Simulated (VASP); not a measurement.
# MoPt (P-6m2) in VASP: further runs

Runs on MoPt. Level: PBEsol. Tasks: single point.

Program: VASP 6.6.1. These are calculated values, not measurements. Logs are shortened: lines on timing, memory, paths and dates and some standing lists are left out, and cuts for length are marked.

### Step 1. The cell of the first run

Symmetry: P-6m2, No. 187, hexagonal system. The conventional cell has a = 2.765 Å, b = 2.765 Å, c = 4.522 Å, α = 90.00°, β = 90.00°, γ = 120.00°. Within 3.6 Å of Mo (site symmetry -6m2) lie 6 Mo at 2.76 Å and 6 Pt at 2.77 Å. Within 3.6 Å of Pt (site symmetry -6m2) lie 6 Pt at 2.76 Å and 6 Mo at 2.77 Å.

### Step 2. Single point, PBEsol

Input file INCAR:

```
SYSTEM = MoPt
ALGO     = Normal         ! electronic algorithm
EDIFF    = 1E-6           ! SCF threshold, eV
ENCUT    = 500            ! plane-wave cutoff, eV
GGA      = PS             ! functional
GGA_COMPAT= .FALSE.      
ISIF     = 2              ! what is computed and relaxed
ISMEAR   = -1             ! smearing method
LASPH    = .TRUE.         ! aspherical terms in the spheres
LCHARG   = .FALSE.        ! write CHGCAR
LREAL    = .FALSE.        ! projectors in reciprocal space
LWAVE    = .FALSE.        ! write WAVECAR
NBANDS   = 19             ! bands
NELM     = 120            ! most SCF steps
PREC     = Accurate       ! precision mode
SIGMA    = 0.05           ! smearing width, eV
```

Input file KPOINTS:

```
k-points
0
G
  8 8 5
  0 0 0
```

Input file POSCAR:

```
MoPt
1.0
    2.7645837634      0.0000000000      0.0000000000
   -1.3822918817      2.3941997700      0.0000000000
    0.0000000000      0.0000000000      4.5221614642
Mo Pt
1 1
Direct
    0.6666666667      0.3333333333      0.0000000000
    0.3333333333      0.6666666667      0.5000000000
```

Potentials or basis: VASP PAW PBE potentials, release 64 (Mo_sv, Pt).

Launch:

```sh
cat potpaw_PBE.64/Mo_sv/POTCAR potpaw_PBE.64/Pt/POTCAR > POTCAR
mpirun -np 1 vasp_std > vasp.out
```

OUTCAR:

```text
SYSTEM = MoPt
   EDIFF = 1E-6
   ENCUT = 500
   GGA = PS
   ISIF = 2
   ISMEAR = -1
   LASPH = .TRUE.
   LREAL = .FALSE.
   NELM = 120
   PREC = Accurate

 ion  position               nearest neighbor table
   1  0.667  0.333  0.000-   2 2.77   2 2.77   2 2.77   2 2.77   2 2.77   2 2.77
   2  0.333  0.667  0.500-   1 2.77   1 2.77   1 2.77   1 2.77   1 2.77   1 2.77

  LATTYP: Found a hexagonal cell.
 ALAT       =     2.7645837634
 C/A-ratio  =     1.6357476753

  Lattice vectors:

 A1 = (   2.7645837634,   0.0000000000,   0.0000000000)
 A2 = (  -1.3822918817,   2.3941997700,   0.0000000000)
 A3 = (   0.0000000000,   0.0000000000,   4.5221614642)

Analysis of symmetry for initial positions (statically):
=====================================================================
 Subroutine PRICEL returns:
 Original cell was already a primitive cell.

 Routine SETGRP: Setting up the symmetry group for a
 hexagonal supercell.

 Subroutine GETGRP returns: Found 12 space group operations
 (whereof 12 operations were pure point group operations)
 out of a pool of 24 trial point group operations.

The static configuration has the point symmetry D_3h.

Analysis of symmetry for dynamics (positions and initial velocities):
=====================================================================
 Subroutine PRICEL returns:
 Original cell was already a primitive cell.

 Routine SETGRP: Setting up the symmetry group for a
 hexagonal supercell.

 Subroutine GETGRP returns: Found 12 space group operations
 (whereof 12 operations were pure point group operations)
 out of a pool of 24 trial point group operations.

The dynamic configuration has the point symmetry D_3h.

 Subroutine INISYM returns: Found 12 space group operations
 (whereof 12 operations are pure point group operations),
 and found     1 'primitive' translations

----------------------------------------------------------------------------------------

                                     Primitive cell

  volume of cell :      29.9320

  direct lattice vectors                    reciprocal lattice vectors
     2.764583763  0.000000000  0.000000000     0.361718105  0.208838045  0.000000000
    -1.382291882  2.394199770  0.000000000     0.000000000  0.417676091  0.000000000
     0.000000000  0.000000000  4.522161464     0.000000000  0.000000000  0.221133192

[... 72 lines left out ...]
   NGXF,Y,Z  is equivalent  to a cutoff of  24.05, 24.05, 26.47 a.u.
 SYSTEM =  MoPt
   PREC   = accura    normal or accurate (medium, high low for compatibility)
   ISTART =      0    job   : 0-new  1-cont  2-samecut
   ICHARG =      2    charge: 1-file 2-atom 10-const
   ISPIN  =      1    spin polarized calculation?
   LNONCOLLINEAR =      F non collinear calculations
   LSORBIT =      F    spin-orbit coupling
   LASPH  =      T    aspherical Exc in radial PAW
   ENCUT  =  500.0 eV  36.75 Ry    6.06 a.u.   5.04  5.04  8.24*2*pi/ulx,y,z
   NELM   =    120;   NELMIN=  2; NELMDL= -5     # of ELM steps
   EDIFF  = 0.1E-05   stopping-criterion for ELM
   LREAL  =      F    real-space projection
   EDIFFG = 0.1E-04   stopping-criterion for IOM
   NSW    =      0    number of steps for IOM
   IBRION =     -1    ionic relax: 0-MD 1-quasi-New 2-CG
   NFREE  =      0    steps in history (QN), initial steepest desc. (CG)
   ISIF   =      2    stress and relaxation
   ISYM   =      2    0-nonsym 1-usesym 2-fastsym
   POTIM  = 0.5000    time-step for ionic-motion
   TEBEG  =    0.0;   TEEND  =   0.0 temperature during run
   PSTRESS=    0.0 pullay stress
   NELECT =      24.0000    total number of electrons
   NUPDOWN=      -1.0000    fix difference up-down
   EMIN   =  10.00;   EMAX   =-10.00  energy-range for DOS
   EFERMI =   0.00;   METHOD = LEGACY
   ISMEAR =    -1;   SIGMA  =   0.05  broadening in eV -4-tet -1-fermi 0-gaus
   EFERMI_NEDOS =   21; number of points for ismear=-14 and -15
   IALGO  =     38    algorithm
   IMIX   =      4    mixing-type and parameters
     AMIX     =   0.40;   BMIX     =  1.00
     AMIX_MAG =   1.60;   BMIX_MAG =  1.00
  volume/ion in A,a.u.               =      14.97       101.00
  Fermi-wavevector in a.u.,A,eV,Ry     =   1.520897  2.874079 31.472019  2.313128
  Thomas-Fermi vector in A             =   2.629686
   LORBIT       =      0    0 simple, 1 ext, 2 COOP (PROOUT), +10 PAW based schemes
   GGA     = PS    functional components
   LHFCALC =     F    Hartree Fock is set to
   AEXX    =    0.0000 exact exchange contribution
   IVDW    =     0    specifies the selected vdW correction
   LEPSILON=     F    determine dielectric tensor
   LRPA    =     F    only Hartree local field effects (RPA)
 non-spin polarized calculation
  energy-cutoff  :      500.00
  volume of cell :       29.93
 maximum number of plane-waves:       774
   NGX = 11   NGY = 11   NGZ = 17

 number of electron      24.0000001 magnetization

 Free energy of the ion-electron system (eV)
  ---------------------------------------------------
  ext. energy  EPLUGINS =         0.00000000
  ---------------------------------------------------
  free energy    TOTEN  =       -19.11558112 eV

  energy without entropy =      -19.09921176  energy(sigma->0) =      -19.10739644

 E-fermi :  12.5059     XC(G=0): -13.7270

 val. band max:       12.4917489748   @ k =   0.0000   0.0000   0.0000
 cond. band min:      12.5312630657   @ k =   0.2500   0.1250   0.2000
 fundamental gap:      0.0395140909
 Fermi energy:        12.5058517957

 k-point     1 :       0.0000    0.0000    0.0000
  band No.  band energies     occupation
      1     -48.5510      2.00000
      2     -22.8231      2.00000
      3     -21.9174      2.00000
      4     -21.9174      2.00000
      5       2.7285      2.00000
      6       5.7963      2.00000
[... 505 lines left out ...]
      6       6.1852      2.00000
[... 11 lines left out ...]
     18      25.1347      0.00000
     19      26.9449      0.00000

 [... further k-points ...]
[... 5 lines left out ...]
  --------------------------------------------------------------------------------------
  -------------------------------------------------------------------------------------
  Total        0.0069477      0.0069477      0.0266628      0.0000000      0.0000000     -0.0000000
  in kB        0.3718889      0.3718889      1.4271832      0.0000000      0.0000000     -0.0000000
  external PRESSURE =       0.7236536 kB  Pullay stress =       0.0000000 kB

 VOLUME and BASIS-vectors are now :
 -----------------------------------------------------------------------------
  energy-cutoff  :      500.00
  volume of cell :       29.93
      direct lattice vectors                 reciprocal lattice vectors
     2.764583763  0.000000000  0.000000000     0.361718105  0.208838045  0.000000000
    -1.382291882  2.394199770  0.000000000     0.000000000  0.417676091  0.000000000
     0.000000000  0.000000000  4.522161464     0.000000000  0.000000000  0.221133192

 POSITION                                       TOTAL-FORCE (eV/Angst)
 -----------------------------------------------------------------------------------
      1.38229      0.79807      0.00000         0.000000      0.000000      0.000000
     -0.00000      1.59613      2.26108        -0.000000     -0.000000      0.000000
 -----------------------------------------------------------------------------------
    total drift:                               -0.000000      0.000000      0.000000

  FREE ENERGIE OF THE ION-ELECTRON SYSTEM (eV)
  ---------------------------------------------------
  free  energy   TOTEN  =       -19.1155811203 eV

  energy  without entropy=      -19.0992117560  energy(sigma->0) =      -19.10739644
```

OSZICAR:

```text
N       E                     dE             d eps       ncg     rms          rms(c)
DAV:   1     0.186933119466E+03    0.18693E+03   -0.14102E+04  1140   0.125E+03
DAV:   2    -0.167682321682E+02   -0.20370E+03   -0.19914E+03  1306   0.355E+02
DAV:   3    -0.207451376319E+02   -0.39769E+01   -0.39541E+01  1284   0.496E+01
DAV:   4    -0.207640939352E+02   -0.18956E-01   -0.18954E-01  1245   0.370E+00
DAV:   5    -0.207642751103E+02   -0.18118E-03   -0.18117E-03  1286   0.365E-01    0.199E+01
DAV:   6    -0.199997370055E+02    0.76454E+00   -0.11853E+01  1243   0.202E+01    0.127E+01
DAV:   7    -0.193656195034E+02    0.63412E+00   -0.72142E+00  1197   0.147E+01    0.417E+00
DAV:   8    -0.191236232485E+02    0.24200E+00   -0.11669E+00  1191   0.583E+00    0.140E+00
DAV:   9    -0.191158463209E+02    0.77769E-02   -0.24601E-02  1281   0.130E+00    0.147E-01
DAV:  10    -0.191156330382E+02    0.21328E-03   -0.46052E-04  1233   0.163E-01    0.864E-02
DAV:  11    -0.191155809349E+02    0.52103E-04   -0.19041E-04  1265   0.952E-02    0.170E-02
DAV:  12    -0.191155811203E+02   -0.18540E-06   -0.33487E-06  1228   0.140E-02
   1 F= -.19115581E+02 E0= -.19107396E+02  d E =-.163694E-01
```

stdout:

```text
POSCAR found type information on POSCAR MoPt
 POSCAR found :  2 types and       2 ions
 scaLAPACK will be used
 -----------------------------------------------------------------------------
|                                                                             |
|                                                                             |
|     You enforced a specific xc type in the INCAR file but a different       |
|     I HOPE YOU KNOW WHAT YOU ARE DOING!                                     |
|                                                                             |
 -----------------------------------------------------------------------------

 LDA part: xc-table for (Slater+PW92), standard interpolation
 POSCAR, INCAR and KPOINTS ok, starting setup
 FFT: planning ... GRIDC
 FFT: planning ... GRID_SOFT
 FFT: planning ... GRID
 WAVECAR not read
 entering main loop
```

It took 7.2 s on 1 thread of AMD EPYC 9R45 (Zen 5), shared host; peak memory 0.12 GiB.

Results:

| Quantity | Value |
| --- | --- |
| Free energy | -19.1156 eV |
| Pressure | 0.1 GPa |
| Band gap on the k mesh | zero (band 12 reaches 13.32 eV, above the bottom of band 13 at 11.21 eV) |

Stress tensor (GPa, compression positive):
```
0.04 0.00 0.00
0.00 0.04 0.00
0.00 0.00 0.14
```

Caveat: the PAW data sets were made with another functional, which shifts forces and pressure a little; spin-orbit coupling is left out, which moves the levels of the heavy elements.

### Step 3. Single point, PBEsol

This run uses another cell than the first one, of 14.74 Å³/atom, 0.985 times its volume.

Input file INCAR:

```
PREC     = Accurate       # precision mode
ENCUT    = 500            # plane-wave cutoff, eV
EDIFF    = 1E-6           # SCF threshold, eV
ISMEAR   = -1             # smearing method
SIGMA    = 0.05           # smearing width, eV
LREAL    = False          # projectors in reciprocal space
LASPH    = True           # aspherical terms in the spheres
NELM     = 120            # most SCF steps
ALGO     = Normal         # electronic algorithm
ISIF     = 2              # what is computed and relaxed
LWAVE    = False          # write WAVECAR
LCHARG   = True           # write CHGCAR
GGA      = PS             # functional
LELF     = True           # ELF
LVHAR    = True         
NBANDS   = 19             # bands
GGA_COMPAT= False
```

Input file KPOINTS:

```
regular mesh
0
Gamma
  8 8 5
```

Input file POSCAR:

```
MoPt
1.0
    2.7506911482      0.0000000000      0.0000000000
   -1.3753455741      2.3821684123      0.0000000000
    0.0000000000      0.0000000000      4.4994366512
Mo Pt
1 1
Direct
    0.6666666667      0.3333333333      0.0000000000
    0.3333333333      0.6666666667      0.5000000000
```

Potentials or basis: VASP PAW PBE potentials, release 64 (Mo_sv, Pt).

Launch:

```sh
cat potpaw_PBE.64/Mo_sv/POTCAR potpaw_PBE.64/Pt/POTCAR > POTCAR
mpirun -np 1 vasp_std > vasp.out
```

OUTCAR:

```text
PREC = Accurate
   ENCUT = 500
   EDIFF = 1E-6
   ISMEAR = -1
   LREAL = False
   LASPH = True
   NELM = 120
   ISIF = 2
   GGA = PS

 ion  position               nearest neighbor table
   1  0.667  0.333  0.000-   2 2.75   2 2.75   2 2.75   2 2.75   2 2.75   2 2.75
   2  0.333  0.667  0.500-   1 2.75   1 2.75   1 2.75   1 2.75   1 2.75   1 2.75

  LATTYP: Found a hexagonal cell.
 ALAT       =     2.7506911482
 C/A-ratio  =     1.6357476753

  Lattice vectors:

[... 713 lines left out ...]
 [... further k-points ...]

------------------------ aborting loop because EDIFF is reached ----------------------------------------

  FORCE on cell =-STRESS in cart. coord.  units (eV):
  Direction    XX          YY          ZZ          XY          YZ          ZX
  --------------------------------------------------------------------------------------
  -------------------------------------------------------------------------------------
  Total        0.8533904      0.8533904      0.8894468      0.0000000     -0.0000000      0.0000000
  in kB       46.3752111     46.3752111     48.3346020      0.0000000     -0.0000000      0.0000000
  external PRESSURE =      47.0283414 kB  Pullay stress =       0.0000000 kB

 VOLUME and BASIS-vectors are now :
 -----------------------------------------------------------------------------
  energy-cutoff  :      500.00
  volume of cell :       29.48
      direct lattice vectors                 reciprocal lattice vectors
     2.750691148  0.000000000  0.000000000     0.363544995  0.209892801  0.000000000
    -1.375345574  2.382168412  0.000000000     0.000000000  0.419785602  0.000000000
     0.000000000  0.000000000  4.499436651     0.000000000  0.000000000  0.222250045

 POSITION                                       TOTAL-FORCE (eV/Angst)
 -----------------------------------------------------------------------------------
      1.37535      0.79406      0.00000         0.000000      0.000000      0.000000
     -0.00000      1.58811      2.24972        -0.000000      0.000000      0.000000
 -----------------------------------------------------------------------------------
    total drift:                               -0.000000      0.000000      0.000000

  FREE ENERGIE OF THE ION-ELECTRON SYSTEM (eV)
  ---------------------------------------------------
  free  energy   TOTEN  =       -19.1087186161 eV

  energy  without entropy=      -19.0929304736  energy(sigma->0) =      -19.10082454
```

It took 7.6 s on 1 thread of AMD EPYC 9R45 (Zen 5), shared host; peak memory 0.12 GiB.

Results:

- Free energy: -19.1087 eV
- Pressure: 4.7 GPa
- Band gap on the k mesh: zero (band 12 reaches 13.60 eV, above the bottom of band 13 at 11.46 eV)

Stress tensor (GPa, compression positive):
```
4.64 0.00 0.00
0.00 4.64 0.00
0.00 0.00 4.83
```

Caveat: the PAW data sets were made with another functional, which shifts forces and pressure a little; spin-orbit coupling is left out, which moves the levels of the heavy elements.

(Continued in part 2 of 2.)
